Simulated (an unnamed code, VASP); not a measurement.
## Li2S (Fm-3m): VASP beside the unnamed code

Wanted: the spread between two codes on one cell, functional and k mesh. The cell is taken from a series of runs on this material, whose earlier steps may have relaxed, scaled, displaced or heated it; both programs get it as it stands.

Program: the unnamed code. Level of theory: plane waves, with VASP 6.6.1 beside it; PBE0 form with 25.4 % exact exchange. Results are calculated unless marked as measured.

## (1) Set-up

The structure is cubic, space group Fm-3m (No. 225). Conventional cell: a = 5.705 Å, b = 5.705 Å, c = 5.705 Å, α = 90.00°, β = 90.00°, γ = 90.00°. Nearest to Li lie 4 S at 2.47 Å. Nearest to S lie 8 Li at 2.47 Å. Farther neighbours and most contacts between anions are not listed.

## (2) the unnamed code: single point, PBE0 form with 25.4 % exact exchange

The unnamed code runs on its default PAW (the set named soft_2) files.

With cell and atoms fixed, the geometry can't cause a difference; cores, projectors, grids and the points listed under the comparison can.

The input, input.yaml:

```yaml
crystal:
  lattice:
    - [0.0, 2.85268779, 2.85268779]
    - [2.85268779, 0.0, 2.85268779]
    - [2.85268779, 2.85268779, 0.0]
  atoms:
    - { symbol: Li, position: [0.75, 0.75, 0.75] }
    - { symbol: Li, position: [0.25, 0.25, 0.25] }
    - { symbol: S, position: [0.0, 0.0, 0.0] }
basis:
  ecutwfc: 420.0
  ecutrho_ratio: 4
  xc_grid: 2
  fft_grid_basis: typed
  precision: f64
kpoints:
  mp_grid: { grid: [2, 2, 2] }
  band_path: { path: [VBM, CBM], npoints: 1 }
hamiltonian:
  xc: { preset: pbe0, exx: 0.254 }
  pseudopotentials: { kind: paw }
scf:
  max_iter: 100
  occupations: { method: fixed }
output:
  forces: true
checkpoint:
  write: "../host.hyb.run"
  compress: false
  write_wavefunctions: true
  write_every: 100000
```

Started as:

```console
dft run input.yaml --threads 4 --pin off --max-ram 9420MiB --backend cpu --events-out ev --progress --plain --runs-dir out
```

Numbers of over 12 decimals in the logs are rounded to 6 here.

The log of the run:

```text
Engine: dft, aarch64-unknown-linux-gnu
Pseudopotentials: kind: paw
Pseudopotential: Li, paw, valence charge 3, recommended cutoff 420 eV (normal), Li.paw
Pseudopotential: S, paw, valence charge 6, recommended cutoff 420 eV (normal), S.paw
Functional definition: unnamed
  parameter a_1 = 0.254
  exchange = (1 - a_1)*pbe_x + a_1*exact_x
  correlation = pbe_c
davidson cushion auto → on  (no smearing: the cushion is to keep the highest requested band from converging to the state above it; pin scf.eigensolver.cushion to override)
Crystal: 3 atoms, lattice volume = 46.429 Å³
Basis set: ecut = 420 eV, 893 PW (Γ), exchange–correlation on 54×54×54 points (8 copies of the dense FFT grid, shifted against one another)
Bands: 10, of which v1, the nominal top of the filled ones, is band 6 counted from 1 (5 counted from 0)
Symmetry: 48 space group operations
Space group: Fm-3m (ITA 225), of the structure as read, at distance tolerance 3.6e-5 Å
k-points: 3 of 8
Non-local potential: Li, projectors of the file, l = 0: 3, l = 1: 2, l = 2: 1
Non-local potential: S, projectors of the file, l = 0: 2, l = 1: 2, l = 2: 2
PAW form: soft (Blöchl's): semilocal exchange-correlation on the pseudo side does not see the compensation charge
PAW frozen core: S, regenerated for the run's functional, and the local potential with it (the file was generated under x = pbe(κ = 0.804, μ = 0.219515), c = pbe(β = 0.066725))
PAW one-centre angular grid: Li, 110 points (default); XC on 64 Gauss nodes
PAW one-centre angular grid: S, 110 points (default); XC on 64 Gauss nodes
Initial density: superposition of atomic densities (neutral atoms: chi_scale 0, normalization atom), corrected by the library's trained network
Initial wavefunctions: pseudopotential atomic-orbital guess
Functional: x = pbe(κ = 0.804, μ = 0.219515), c = pbe(β = 0.066725), warm-up for x = 0.746 pbe(κ = 0.804, μ = 0.219515) + 0.254 exact, c = pbe(β = 0.066725)
SCF iter   1: F=—  HF=-1314.955206 eV  |F-HF|=—  |Δ(HF+E_count)|=         —  Δρ=7.21e-3  dr2=4.97e-2  ethr=1.77e-3  ⟨swp⟩=8.7  Hψ=160  notcnv=0
preconditioner: auto → none  [insulator: Δε(μ)=3.384 eV  Ē_g=10.964 eV  n_scr=8 (ndim 8)  ℏωp=15.4 eV  f_vac=0.002]
iter 2 solved again at ethr=1.43e-5 eV; its pass at ethr=4.14e-4 eV (dr2=1.72e-3 eV) is discarded
SCF iter   2: F=—  HF=-1314.942151 eV  |F-HF|=—  |Δ(HF+E_count)|=   1.31e-2  Δρ=2.19e-3  dr2=1.72e-3  ethr=1.43e-5  ⟨swp⟩=3.0  Hψ=166  notcnv=0  defer=1
SCF iter   3: F=-1314.942930 eV  HF=-1314.942645 eV  |F-HF|=2.85e-4  |Δ(HF+E_count)|=   4.95e-4  Δρ=1.00e-3  dr2=4.44e-4  ethr=1.43e-5  ⟨swp⟩=3.3  Hψ=80  notcnv=0  defer=1
SCF 1 stopped early in 3 iterations: F = -1314.942930 eV  dr2 = 4.44e-4
  greatest PAW one-centre occupation: 1.000 electrons in one spin orbital (limit 2), on the Li atom at site 0 (counted from 0), in its partial waves of l = 0
Initial density: handed on by an earlier stage of this run
Initial wavefunctions: those handed on with the density
Functional: x = 0.746 pbe(κ = 0.804, μ = 0.219515) + 0.254 exact, c = pbe(β = 0.066725)
Exchange kernel: α = 0.2540, full range, Wigner–Seitz truncation, v(0) = 1791.2957 eV·Å³, q-mesh 2×2×2, nearest image of the exchange supercell L = 8.07 Å, pair-density grid 15×15×15, without the augmentation charges, whose exchange is taken in its separable form by FFT convolution over the k-point mesh (sized by the pseudopotential files, 24×24×24 at the most)
Frozen-core exchange: fock
SCF iter   1: F=—  HF=-1316.113690 eV  |F-HF|=—  |Δ(HF+E_count)|=         —  Δρ=3.12e-3  dr2=3.26e-3  ethr=3.70e-5  ⟨swp⟩=4.7  Hψ=128  notcnv=0
preconditioner: auto → none  [insulator: Δε(μ)=5.082 eV  Ē_g=13.105 eV  n_scr=8 (ndim 8)  ℏωp=15.4 eV  f_vac=0.012]
SCF iter   2: F=—  HF=-1316.113107 eV  |F-HF|=—  |Δ(HF+E_count)|=   5.82e-4  Δρ=1.43e-3  dr2=9.45e-4  ethr=2.47e-5  ⟨swp⟩=2.0  Hψ=72  notcnv=0
SCF iter   3: F=—  HF=-1316.113010 eV  |F-HF|=—  |Δ(HF+E_count)|=   9.70e-5  Δρ=4.93e-5  dr2=1.93e-4  ethr=5.41e-6  ⟨swp⟩=3.0  Hψ=77  notcnv=0
SCF iter   4: F=—  HF=-1316.114901 eV  |F-HF|=—  |Δ(HF+E_count)|=   1.89e-3  Δρ=2.18e-4  dr2=2.75e-5  ethr=6.91e-9  ⟨swp⟩=5.7  Hψ=144  notcnv=0  defer=1
SCF iter   5: F=—  HF=-1316.114894 eV  |F-HF|=—  |Δ(HF+E_count)|=   7.11e-6  Δρ=1.84e-5  dr2=2.63e-6  ethr=6.91e-9  ⟨swp⟩=4.0  Hψ=115  notcnv=0
SCF iter   6: F=-1316.114915 eV  HF=-1316.114915 eV  |F-HF|=6.66e-8  |Δ(HF+E_count)|=   2.14e-5  Δρ=2.71e-5  dr2=5.19e-7  ethr=1.26e-9  ⟨swp⟩=4.0  Hψ=124  notcnv=0
SCF 2 stopped early in 6 iterations: F = -1316.114915 eV  dr2 = 5.19e-7
  greatest PAW one-centre occupation: 0.999 electrons in one spin orbital (limit 2), on the Li atom at site 1 (counted from 0), in its partial waves of l = 0
hybrid outer 1: dexx = +2.097e-3 eV, tail = 5.41e-6 eV
Exchange kernel: α = 0.2540, full range, Wigner–Seitz truncation, v(0) = 1791.2957 eV·Å³, q-mesh 2×2×2, nearest image of the exchange supercell L = 8.07 Å, pair-density grid 15×15×15, without the augmentation charges, whose exchange is taken in its separable form by FFT convolution over the k-point mesh (sized by the pseudopotential files, 24×24×24 at the most)
Frozen-core exchange: fock
SCF iter   1: F=—  HF=-1316.114952 eV  |F-HF|=—  |Δ(HF+E_count)|=         —  Δρ=1.42e-5  dr2=8.51e-8  ethr=2.25e-7  ⟨swp⟩=2.3  Hψ=73  notcnv=0
preconditioner: auto → none  [insulator: Δε(μ)=5.116 eV  Ē_g=13.121 eV  n_scr=8 (ndim 8)  ℏωp=15.4 eV  f_vac=0.016]
SCF iter   2: F=-1316.114953 eV  HF=-1316.114953 eV  |F-HF|=5.69e-9  |Δ(HF+E_count)|=   9.89e-8  Δρ=8.00e-6  dr2=7.69e-9  ethr=6.95e-10  ⟨swp⟩=4.0  Hψ=105  notcnv=0
SCF 3 converged in 2 iterations: F = -1316.114953 eV  dr2 = 7.69e-9
  Residual-converged pass: ⟨swp⟩=2.3  Hψ=58  notcnv=0  max |occ|·‖R‖ = 3.7e-6 eV (tolerance 6.7e-6 eV)  dr2=7.70e-9  dr2_onsite=3.20e-10  max |Δocc| = 0.0e0
hybrid outer 2: dexx = +3.183e-8 eV, tail = 1.74e-8 eV, Δε = 1.31e-3 eV (about 9.78e-5 eV left of the loop's levels)
NSCF: frozen V_eff on 16 k-points
NSCF: frozen V_eff on 16 k-points
[...]
hybrid SCF converged: 2 outer / 8 inner (+3 warm-up), last move |dexx| = 3.18e-8 eV, tail = 1.74e-8 eV
Stability not checked: this state was not tested for a lower state beside it, because the functional holds exact exchange (a hybrid, or Hartree-Fock), whose exchange loop this test does not read (fock_operator; see scf.lower_state_search)
Free energy (F): -1316.114953 eV
Frozen-core exchange: fock
Harris-Foulkes:  -1316.114953 eV  (|F-HF|=5.69e-9)
Internal energy: -1316.114953 eV  (E = F + TS)
E sigma→0 (E₀):  -1316.114953 eV
Fermi energy:    1.332741 eV
--- Per-component energies (eV) ---
  E_band       = -205.264606
  E_kinetic    = 154.617397
  E_local      = -371.760473  (includes V_loc(G=0)·N_el)
  E_nonlocal   = -38.450013
  E_hartree    = 114.005516
  E_xc         = -92.643683
  E_vxc        = -90.914516  (∫ρ·V_xc dr)
  E_exx        = -40.119014  (= α·E_x^exact, valence–valence)
  E_paw        = -631.625768  (= ΣΔE_a)
  E_vpaw       = -6.530095  (= ΣTr[D̂ρ^β])
  E_aug_tail   = 0.000050  (compensation charges beyond the density's cutoff)
  E_ewald      = -410.050089
  E_core_change = -0.088876  (= ΣΔE_core)
  E_smearing   = -0.000000  (= −TS)
  E_closure    = 0.000000  (closes the sum)
  Σ components = -1316.114953   (vs F -1316.114953, Δ=0.00e0)
--- Forces (eV/Å), atoms counted from 1 ---
  atom   1  Li     0.00000000    -0.00000000     0.00000000
  atom   2  Li    -0.00000000    -0.00000000     0.00000000
  atom   3  S      0.00000000     0.00000000    -0.00000000
  max |Σ_I F_I| component: 1.39e-17 eV/Å
--- Band table (eV) ---
  k-point 0: bands = ["-46.1384", "-46.0962", "-10.7729", "1.3327", "1.3327", "1.3327", "7.4621", "9.4748"]
  k-point 1: bands = ["-46.1169", "-46.1159", "-10.2790", "-1.7589", "0.7903", "0.7903", "9.3528", "9.7953"]
  k-point 2: bands = ["-46.1237", "-46.1084", "-10.1344", "-1.0255", "-0.1855", "-0.1855", "6.4488", "10.3095"]
  guard bands above this table: 2 of the run's 10 bands. The solve was not asked for them (output.publish_guard_bands: true or output.eigenvalues: true publishes all)
```

Elapsed: 12 s, on 4 threads of Arm Neoverse V1, shared host; peak memory 0.33 GiB.

Reading the cycles: dr2 is the Hartree energy of the density residual (eV), the measure of convergence; HF is the Harris–Foulkes estimate of the energy, which meets the free energy F at convergence.

## (3) VASP: single point, PBE0 form with 25.4 % exact exchange

The same cell, functional and mesh now go to VASP, with its own data sets.

Lines of VASP's logs that name or quote its potential files are left out.

The run reads the wave functions of an earlier VASP run, which isn't shown here.

The input, INCAR:

```
SYSTEM = Li2S
PREC = Accurate
ENCUT = 650
EDIFF = 1E-06
NELM = 100
ISMEAR = 0
SIGMA = 0.01
LREAL = .FALSE.
ALGO = Normal
LHFCALC = .TRUE.
AEXX = 0.254
GGA = PE
LASPH = .TRUE.
NBANDS = 12
PRECFOCK = Fast
LORBIT = 11
LWAVE = .FALSE.
LCHARG = .FALSE.
ISIF = 2
```

The input, POSCAR:

```
Li2S
1.0
    0.0000000000      2.8526877900      2.8526877900
    2.8526877900      0.0000000000      2.8526877900
    2.8526877900      2.8526877900      0.0000000000
Li S
2 1
Direct
    0.7500000000      0.7500000000      0.7500000000
    0.2500000000      0.2500000000      0.2500000000
    0.0000000000      0.0000000000      0.0000000000
```

The input, KPOINTS:

```
Automatic mesh
0
Gamma
2 2 2
0 0 0
```

PAW data sets: Li_sv and S (PBE family, release 64).

Started as:

```console
export OMP_NUM_THREADS=3
mpirun -np 1 vasp_std
```

The log of the run:

```text
[banner, memory and clock lines left out]
running    1 mpi-ranks, on    1 nodes
 distrk:  each k-point on    1 cores,    1 groups
 distr:  one band on    1 cores,    1 groups
 Offloading initialized ...    1 GPUs detected
 POSCAR found type information on POSCAR LiS
 POSCAR found :  2 types and       3 ions
 LDA part: xc-table for (Slater+PW92), standard interpolation
 found WAVECAR, reading the header
 POSCAR, INCAR and KPOINTS ok, starting setup
 FFT: planning ... GRIDC
 FFT: planning ... GRID_SOFT
 FFT: planning ... GRID
 reading WAVECAR
 the WAVECAR file was read successfully
 initial charge from wavefunction
 entering main loop
       N       E                     dE             d eps       ncg     rms          rms(c)
DAV:   1    -0.140953003218E+02   -0.14095E+02   -0.18584E-01    72   0.434E+00    0.113E+00
DAV:   2    -0.140967279746E+02   -0.14277E-02   -0.59904E-03   100   0.685E-01    0.774E-01
DAV:   3    -0.140965595537E+02    0.16842E-03   -0.43201E-04    96   0.173E-01    0.425E-01
DAV:   4    -0.140964724000E+02    0.87154E-04   -0.26458E-05    96   0.469E-02    0.230E-01
DAV:   5    -0.140964427255E+02    0.29675E-04   -0.17906E-05   112   0.318E-02    0.125E-01
DAV:   6    -0.140964339177E+02    0.88078E-05   -0.48205E-06   112   0.185E-02    0.687E-02
DAV:   7    -0.140964313208E+02    0.25969E-05   -0.11162E-06    60   0.101E-02    0.381E-02
DAV:   8    -0.140964305600E+02    0.76079E-06   -0.67722E-07    60   0.814E-03
   1 F= -.14096431E+02 E0= -.14096431E+02  d E =-.248058E-85
```

Hardware: 1 × NVIDIA H100 80GB HBM3 (shared with other runs) with 1 MPI rank × 3 threads of AMD EPYC 7R13 (Zen 3), shared host.

From OUTCAR (step 3):

```text
ion  position               nearest neighbor table
   1  0.750  0.750  0.750-   3 2.47   3 2.47   3 2.47   3 2.47
   2  0.250  0.250  0.250-   3 2.47   3 2.47   3 2.47   3 2.47
   3  0.000  0.000  0.000-   1 2.47   1 2.47   1 2.47   2 2.47   2 2.47   2 2.47   2 2.47   1 2.47

  LATTYP: Found a face centered cubic cell.
 ALAT       =     5.7053755800

 Subroutine GETGRP returns: Found 48 space group operations
 (whereof 48 operations were pure point group operations)

The static configuration has the point symmetry O_h .

 Found      3 irreducible k-points:

   k-points           NKPTS =      3   k-points in BZ     NKDIM =      8   number of bands    NBANDS=     12

   dimension x,y,z NGX =    36 NGY =   36 NGZ =   36
   dimension x,y,z NGXF=    72 NGYF=   72 NGZF=   72

   ENCUT  =  650.0 eV  47.77 Ry    6.91 a.u.   8.39  8.39  8.39*2*pi/ulx,y,z

   NELECT =      12.0000    total number of electrons

 k-points in reciprocal lattice and weights: Automatic mesh
   0.00000000  0.00000000  0.00000000       0.125
   0.50000000  0.00000000  0.00000000       0.500
   0.50000000  0.50000000  0.00000000       0.375

  exchange ACFDT corr.  =         0.00000000  see jH, gK, PRB 81, 115126

 average (electrostatic) potential at core
       1 -55.7810       2 -55.7810       3 -83.3532

 E-fermi :   0.5202

 k-point     1 :       0.0000    0.0000    0.0000
  band No.  band energies     occupation
    ...
      2     -46.9794      2.00000
      3     -11.6740      2.00000
      4       0.3820      2.00000
      5       0.3820      2.00000
      6       0.3820      2.00000
      7       6.6167      0.00000
      8       8.6292      0.00000
      9       8.6292      0.00000
     10       8.6292      0.00000
     11      13.7494      0.00000
    ...

 k-point     2 :       0.5000    0.0000    0.0000
  band No.  band energies     occupation
    ...
      2     -46.9992      2.00000
      3     -11.1766      2.00000
      4      -2.6935      2.00000
      5      -0.1586      2.00000
      6      -0.1586      2.00000
      7       8.5136      0.00000
      8       8.9477      0.00000
      9       8.9477      0.00000
     10      10.8678      0.00000
     11      15.4308      0.00000
    ...

 k-point     3 :       0.5000    0.5000    0.0000
  band No.  band energies     occupation
    ...
      2     -46.9917      2.00000
      3     -11.0302      2.00000
      4      -1.9639      2.00000
      5      -1.1284      2.00000
      6      -1.1284      2.00000
      7       5.6046      0.00000
      8       9.4777      0.00000
      9      13.7414      0.00000
     10      13.7414      0.00000
     11      14.8668      0.00000
    ...

  Total        0.3959975      0.3959975      0.3959975     -0.0000000     -0.0000000     -0.0000000
  in kB       13.6650197     13.6650197     13.6650197     -0.0000000     -0.0000000     -0.0000000
  external PRESSURE =      13.6650197 kB  Pullay stress =       0.0000000 kB

  energy-cutoff  :      650.00
  volume of cell :       46.43
      direct lattice vectors                 reciprocal lattice vectors
     0.000000000  2.852687790  2.852687790    -0.175273299  0.175273299  0.175273299
     2.852687790  0.000000000  2.852687790     0.175273299 -0.175273299  0.175273299
     2.852687790  2.852687790  0.000000000     0.175273299  0.175273299 -0.175273299

 POSITION                                       TOTAL-FORCE (eV/Angst)
 -----------------------------------------------------------------------------------
      4.27903      4.27903      4.27903         0.000000      0.000000      0.000000
      1.42634      1.42634      1.42634        -0.000000     -0.000000     -0.000000
      0.00000      0.00000      0.00000         0.000000     -0.000000      0.000000
 -----------------------------------------------------------------------------------
    total drift:                               -0.000004      0.000002      0.000001

  FREE ENERGIE OF THE ION-ELECTRON SYSTEM (eV)
  ---------------------------------------------------
  free  energy   TOTEN  =       -14.0964305600 eV

  energy  without entropy=      -14.0964305600  energy(sigma->0) =      -14.09643056

 total charge
# of ion       s       p       d       tot
------------------------------------------
    1        2.015   0.062   0.000   2.077
    2        2.015   0.062   0.000   2.077
    3        1.276   2.566   0.000   3.843
--------------------------------------------------
tot          5.306   2.690   0.000   7.996
```

The run ends at a pressure of 1.37 GPa.

## (4) Side by side

Known differences besides the potentials themselves: exact exchange at q = 0 is treated differently, which shows on coarse meshes; VASP keeps PBE cores, the unnamed code makes them for the functional; fixed occupations in the unnamed code, narrow Gaussian smearing in VASP; the cutoff is 420 eV in the unnamed code and 650 eV in VASP; VASP takes a coarser grid for exact exchange (PRECFOCK = Fast). Total energies have different zeros and are not compared.

Compared:

| quantity | unnamed code | VASP | difference |
| --- | --- | --- | --- |
| gap on the k mesh (eV) | 5.116 | 5.223 | -0.107 |

A gap on the mesh is an upper bound, since the band edges may lie between its points.

## (5) What came out

```yaml
difference_in_gap_on_the_k_mesh_single_point_pbe0_form_with_25p4_exact_exchange: -0.11 eV
```

The difference in gap on the k mesh is -0.11 eV (single point, PBE0 form with 25.4 % exact exchange), beyond the 0.08 eV picked in this series as the mark of a large difference. What causes the difference of the single point, PBE0 form with 25.4 % exact exchange pair stays open here. How closely two codes agree says nothing of how well the functional describes the real material.

[Lines on the potential files, build, host, timing and source positions are cut from VASP's logs without a mark.]

[Logs are printed without paths, hosts, clocks, repeated set-up lines and the standing remarks that a program may print on its own settings, such as how far it seeks lower states.]

[Hosts, paths, dates, database ids (printed as entryN), source tags and the programs' standing remarks are cut or masked in the printed files.]

[VASP runs that did not converge can be left out without a line of their own.]
